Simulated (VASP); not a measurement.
# RbBa3 (Fm-3m) in VASP: single point with r2SCAN

Aim: the single point of RbBa3 with r2SCAN.

Everything below comes from runs of VASP 6.6.1. Logs are shortened: lines on timing, memory, paths and dates and some standing lists are left out, and cuts for length are marked.

### 1 The cell of the first run

Symmetry: Fm-3m, No. 225, cubic system. Conventional cell: a = 10.362 Å, b = 10.362 Å, c = 10.362 Å, α = 90.00°, β = 90.00°, γ = 90.00°. Within 5.9 Å of Rb (site symmetry m-3m) lie 14 Ba at 4.49 to 5.18 Å. Ba (site symmetry -43m) has 4 Rb at 4.49 Å and 10 Ba at 4.49 to 5.18 Å within 5.9 Å. Ba (site symmetry m-3m) has 8 Ba at 4.49 Å and 6 Rb at 5.18 Å within 5.9 Å.

### 2 Single point, r2SCAN

Input file POSCAR:

```
RbBa3
1.0
    0.0000000000      5.1811550000      5.1811550000
    5.1811550000      0.0000000000      5.1811550000
    5.1811550000      5.1811550000      0.0000000000
Rb Ba
1 3
Direct
    0.0000000000      0.0000000000      0.0000000000
    0.2500000000      0.2500000000      0.2500000000
    0.7500000000      0.7500000000      0.7500000000
    0.5000000000      0.5000000000      0.5000000000
```

Input file INCAR.step1:

```
PREC = Accurate
ENCUT = 520
ISMEAR = 1
SIGMA = 0.15
LREAL = F
LASPH = T
NELM = 100
NBANDS = 28
GGA = PE
ALGO = Normal
EDIFF = 1E-4
LWAVE = T
LCHARG = F
```

Input file INCAR.step2:

```
PREC = Accurate
ENCUT = 520
EDIFF = 1E-6
ISMEAR = 1
SIGMA = 0.15
LREAL = F
LASPH = T
NELM = 100
ALGO = Normal
ISIF = 2
LWAVE = F
LCHARG = F
METAGGA = R2SCAN
LMIXTAU = T
NBANDS = 28
ISTART = 1
```

Input file KPOINTS:

```
Automatic mesh
0
Gamma
  4 4 4
```

Potentials or basis: VASP PAW PBE potentials, release 64 (Rb_sv, Ba_sv).

Command:

```sh
$ cat potpaw_PBE.64/Rb_sv/POTCAR potpaw_PBE.64/Ba_sv/POTCAR > POTCAR
$ cp INCAR.step1 INCAR
$ mpirun -np 1 vasp_std > vasp.out
$ cp INCAR.step2 INCAR
$ mpirun -np 1 vasp_std > vasp.out
```

OUTCAR:

```text
PREC = Accurate
   ENCUT = 520
   EDIFF = 1E-6
   ISMEAR = 1
   LREAL = F
   LASPH = T
   NELM = 100
   ISIF = 2
   METAGGA = R2SCAN
   ISTART = 1

 ion  position               nearest neighbor table
   1  0.000  0.000  0.000-   3 4.49   3 4.49   3 4.49   2 4.49   3 4.49   2 4.49   2 4.49   2 4.49
                             4 5.18   4 5.18   4 5.18   4 5.18   4 5.18   4 5.18
   2  0.250  0.250  0.250-   1 4.49   1 4.49   1 4.49   1 4.49   4 4.49   4 4.49   4 4.49   4 4.49

   3  0.750  0.750  0.750-   4 4.49   4 4.49   4 4.49   1 4.49   4 4.49   1 4.49   1 4.49   1 4.49

   4  0.500  0.500  0.500-   2 4.49   2 4.49   2 4.49   2 4.49   3 4.49   3 4.49   3 4.49   3 4.49
                             1 5.18   1 5.18   1 5.18   1 5.18   1 5.18   1 5.18

  LATTYP: Found a face centered cubic cell.
 ALAT       =    10.3623100000

  Lattice vectors:

 A1 = (   0.0000000000,   5.1811550000,   5.1811550000)
 A2 = (   5.1811550000,   0.0000000000,   5.1811550000)
 A3 = (   5.1811550000,   5.1811550000,   0.0000000000)

Analysis of symmetry for initial positions (statically):
=====================================================================
 Subroutine PRICEL returns:
 Original cell was already a primitive cell.

 Routine SETGRP: Setting up the symmetry group for a
 face centered cubic supercell.

 Subroutine GETGRP returns: Found 48 space group operations
 (whereof 48 operations were pure point group operations)
 out of a pool of 48 trial point group operations.

The static configuration has the point symmetry O_h .

Analysis of symmetry for dynamics (positions and initial velocities):
=====================================================================
 Subroutine PRICEL returns:
 Original cell was already a primitive cell.

 Routine SETGRP: Setting up the symmetry group for a
 face centered cubic supercell.

 Subroutine GETGRP returns: Found 48 space group operations
 (whereof 48 operations were pure point group operations)
 out of a pool of 48 trial point group operations.

The dynamic configuration has the point symmetry O_h .

 Subroutine INISYM returns: Found 48 space group operations
 (whereof 48 operations are pure point group operations),
 and found     1 'primitive' translations

----------------------------------------------------------------------------------------

                                     Primitive cell

  volume of cell :     278.1697

[... 74 lines left out ...]
   NELM   =    100;   NELMIN=  2; NELMDL=  0     # of ELM steps
   EDIFF  = 0.1E-05   stopping-criterion for ELM
   LREAL  =      F    real-space projection
   EDIFFG = 0.1E-04   stopping-criterion for IOM
   NSW    =      0    number of steps for IOM
   IBRION =     -1    ionic relax: 0-MD 1-quasi-New 2-CG
   NFREE  =      0    steps in history (QN), initial steepest desc. (CG)
   ISIF   =      2    stress and relaxation
   ISYM   =      2    0-nonsym 1-usesym 2-fastsym
   POTIM  = 0.5000    time-step for ionic-motion
   TEBEG  =    0.0;   TEEND  =   0.0 temperature during run
   PSTRESS=    0.0 pullay stress
   NELECT =      39.0000    total number of electrons
   NUPDOWN=      -1.0000    fix difference up-down
   EMIN   =  10.00;   EMAX   =-10.00  energy-range for DOS
   EFERMI =   0.00;   METHOD = LEGACY
   ISMEAR =     1;   SIGMA  =   0.15  broadening in eV -4-tet -1-fermi 0-gaus
   EFERMI_NEDOS =   21; number of points for ismear=-14 and -15
   IALGO  =     38    algorithm
   IMIX   =      4    mixing-type and parameters
     AMIX     =   0.40;   BMIX     =  1.00
     AMIX_MAG =   1.60;   BMIX_MAG =  1.00
  volume/ion in A,a.u.               =      69.54       469.30
  Fermi-wavevector in a.u.,A,eV,Ry     =   0.850472  1.607158  9.841119  0.723302
  Thomas-Fermi vector in A             =   1.966454
   LORBIT       =      0    0 simple, 1 ext, 2 COOP (PROOUT), +10 PAW based schemes
   METAGGA = R2SCAN    functional components
   LHFCALC =     F    Hartree Fock is set to
   AEXX    =    0.0000 exact exchange contribution
   IVDW    =     0    specifies the selected vdW correction
   LEPSILON=     F    determine dielectric tensor
   LRPA    =     F    only Hartree local field effects (RPA)
 non-spin polarized calculation
 Methfessel and Paxton  Order N= 1 SIGMA  =   0.15
  energy-cutoff  :      520.00
  volume of cell :      278.17
 maximum number of plane-waves:      7583
   NGX = 27   NGY = 27   NGZ = 27

 number of electron      38.9999999 magnetization

 Free energy of the ion-electron system (eV)
  ---------------------------------------------------
  ext. energy  EPLUGINS =         0.00000000
  ---------------------------------------------------
  free energy    TOTEN  =       -92.62883854 eV

  energy without entropy =      -92.61923916  energy(sigma->0) =      -92.62563875

 E-fermi :   1.1405     XC(G=0):  -7.2682

 val. band max:        1.1277634727   @ k =   0.2500   0.2500   0.0000
 cond. band min:       1.1413890872   @ k =   0.2500   0.0000   0.0000
 fundamental gap:      0.0136256145
 Fermi energy:         1.1405363287

 k-point     1 :       0.0000    0.0000    0.0000
  band No.  band energies     occupation
      1     -29.1374      2.00000
      2     -29.1285      2.00000
      3     -29.0087      2.00000
      4     -27.8850      2.00000
      5     -13.8969      2.00000
      6     -13.8969      2.00000
[... 237 lines left out ...]
     27       2.6521     -0.00000
     28       3.2813     -0.00000

------------------------ aborting loop because EDIFF is reached ----------------------------------------

  FORCE on cell =-STRESS in cart. coord.  units (eV):
  Direction    XX          YY          ZZ          XY          YZ          ZX
  --------------------------------------------------------------------------------------
  -------------------------------------------------------------------------------------
  Total        0.5804223      0.5804223      0.5804223     -0.0000000      0.0000000     -0.0000000
  in kB        3.3430658      3.3430658      3.3430658     -0.0000000      0.0000000     -0.0000000
  external PRESSURE =       3.3430658 kB  Pullay stress =       0.0000000 kB

 VOLUME and BASIS-vectors are now :
 -----------------------------------------------------------------------------
  energy-cutoff  :      520.00
  volume of cell :      278.17
      direct lattice vectors                 reciprocal lattice vectors
     0.000000000  5.181155000  5.181155000    -0.096503579  0.096503579  0.096503579
     5.181155000  0.000000000  5.181155000     0.096503579 -0.096503579  0.096503579
     5.181155000  5.181155000  0.000000000     0.096503579  0.096503579 -0.096503579

 POSITION                                       TOTAL-FORCE (eV/Angst)
 -----------------------------------------------------------------------------------
      0.00000      0.00000      0.00000        -0.000000      0.000000      0.000000
      2.59058      2.59058      2.59058         0.000000      0.000000     -0.000000
      7.77173      7.77173      7.77173        -0.000000     -0.000000     -0.000000
      5.18116      5.18116      5.18116        -0.000000      0.000000      0.000000
 -----------------------------------------------------------------------------------
    total drift:                                0.000000      0.000000     -0.000000

  FREE ENERGIE OF THE ION-ELECTRON SYSTEM (eV)
  ---------------------------------------------------
  free  energy   TOTEN  =       -92.6288385428 eV

  energy  without entropy=      -92.6192391638  energy(sigma->0) =      -92.62563875
```

OUTCAR.step1:

```text
PREC = Accurate
   ENCUT = 520
   ISMEAR = 1
   LREAL = F
[... 461 lines left out ...]
      0.00000      0.00000      0.00000        -0.000000      0.000000      0.000000
      2.59058      2.59058      2.59058        -0.000000      0.000000     -0.000000
      7.77173      7.77173      7.77173         0.000000     -0.000000      0.000000
      5.18116      5.18116      5.18116        -0.000000      0.000000      0.000000
 -----------------------------------------------------------------------------------
    total drift:                                0.000000      0.000000     -0.000000

  FREE ENERGIE OF THE ION-ELECTRON SYSTEM (eV)
  ---------------------------------------------------
  free  energy   TOTEN  =        -6.1278033946 eV

  energy  without entropy=       -6.1177619881  energy(sigma->0) =       -6.12445626
```

It took 13 min on 1 thread of Intel Xeon 8259CL, shared host; peak memory 0.44 GiB.

Results:

| Item | Value |
| --- | --- |
| Free energy | -92.6288 eV |
| Pressure | 0.3 GPa |
| Band gap on the k mesh | zero (an odd number of electrons rules out a gap without spin polarisation) |

Levels at points of the mesh, in eV from the Fermi level:
| k point | band 15 | band 16 | band 17 | band 18 | band 19 | band 20 | band 21 | band 22 | band 23 | band 24 |
| --- | --- | --- | --- | --- | --- | --- | --- | --- | --- | --- |
| (0.00, 0.00, 0.00) | -12.60 | -12.60 | -2.68 | -0.18 | -0.18 | 0.52 | 0.52 | 0.52 | 0.79 | 0.79 |
| (0.50, 0.00, 0.00) | -12.60 | -12.60 | -1.41 | -1.12 | 0.27 | 0.27 | 0.58 | 0.61 | 0.61 | 0.91 |
| (0.50, 0.50, 0.00) | -12.60 | -12.60 | -1.01 | -0.83 | -0.58 | -0.54 | 0.81 | 1.01 | 1.01 | 1.03 |

Caveat: the PAW data sets were made with another functional, which shifts forces and pressure a little; spin-orbit coupling is left out, which moves the levels of the heavy elements.
